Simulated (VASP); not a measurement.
# Li: single point with PBE

The system is Li.

```
Li
1.0
    -0.04404    2.17998    2.17998
     2.17998   -0.04404    2.17998
     2.17998    2.17998   -0.04404
Li
1
Direct
  0.00000 0.00000 0.00000
```

This cell differs from its parent crystal: equal xy, yz and zx shear strains of -2 %.

```yaml
Program: VASP 6.6.1
Task: single point
Functional: PBE
Potentials_or_basis: VASP PAW PBE potentials, release 64 (Li_sv)
Cutoff: 520 eV
k_mesh: 13 × 13 × 13
Occupations: fermi-dirac, width 0.08 eV
Spin: no spin polarisation
```

```yaml
Band_gap_on_the_k_mesh: zero (an odd number of electrons rules out a gap without spin polarisation)
```

Levels at points of the mesh, in eV from the Fermi level:
```tsv
k point	band 1	band 2	band 3	band 4	band 5	band 6	band 7
(0.00, 0.00, 0.00)	-46.64	-3.51	13.61	13.61	14.18	17.33	17.33
```

It took 22 s on 1 thread of Intel(R) Xeon(R) Platinum 8259CL CPU @ 2.50GHz (Skylake/Cascade Lake) (shared host), peak memory 0.15 GiB.

Caveat: the cell differs from its parent crystal (equal xy, yz and zx shear strains of -2 %).
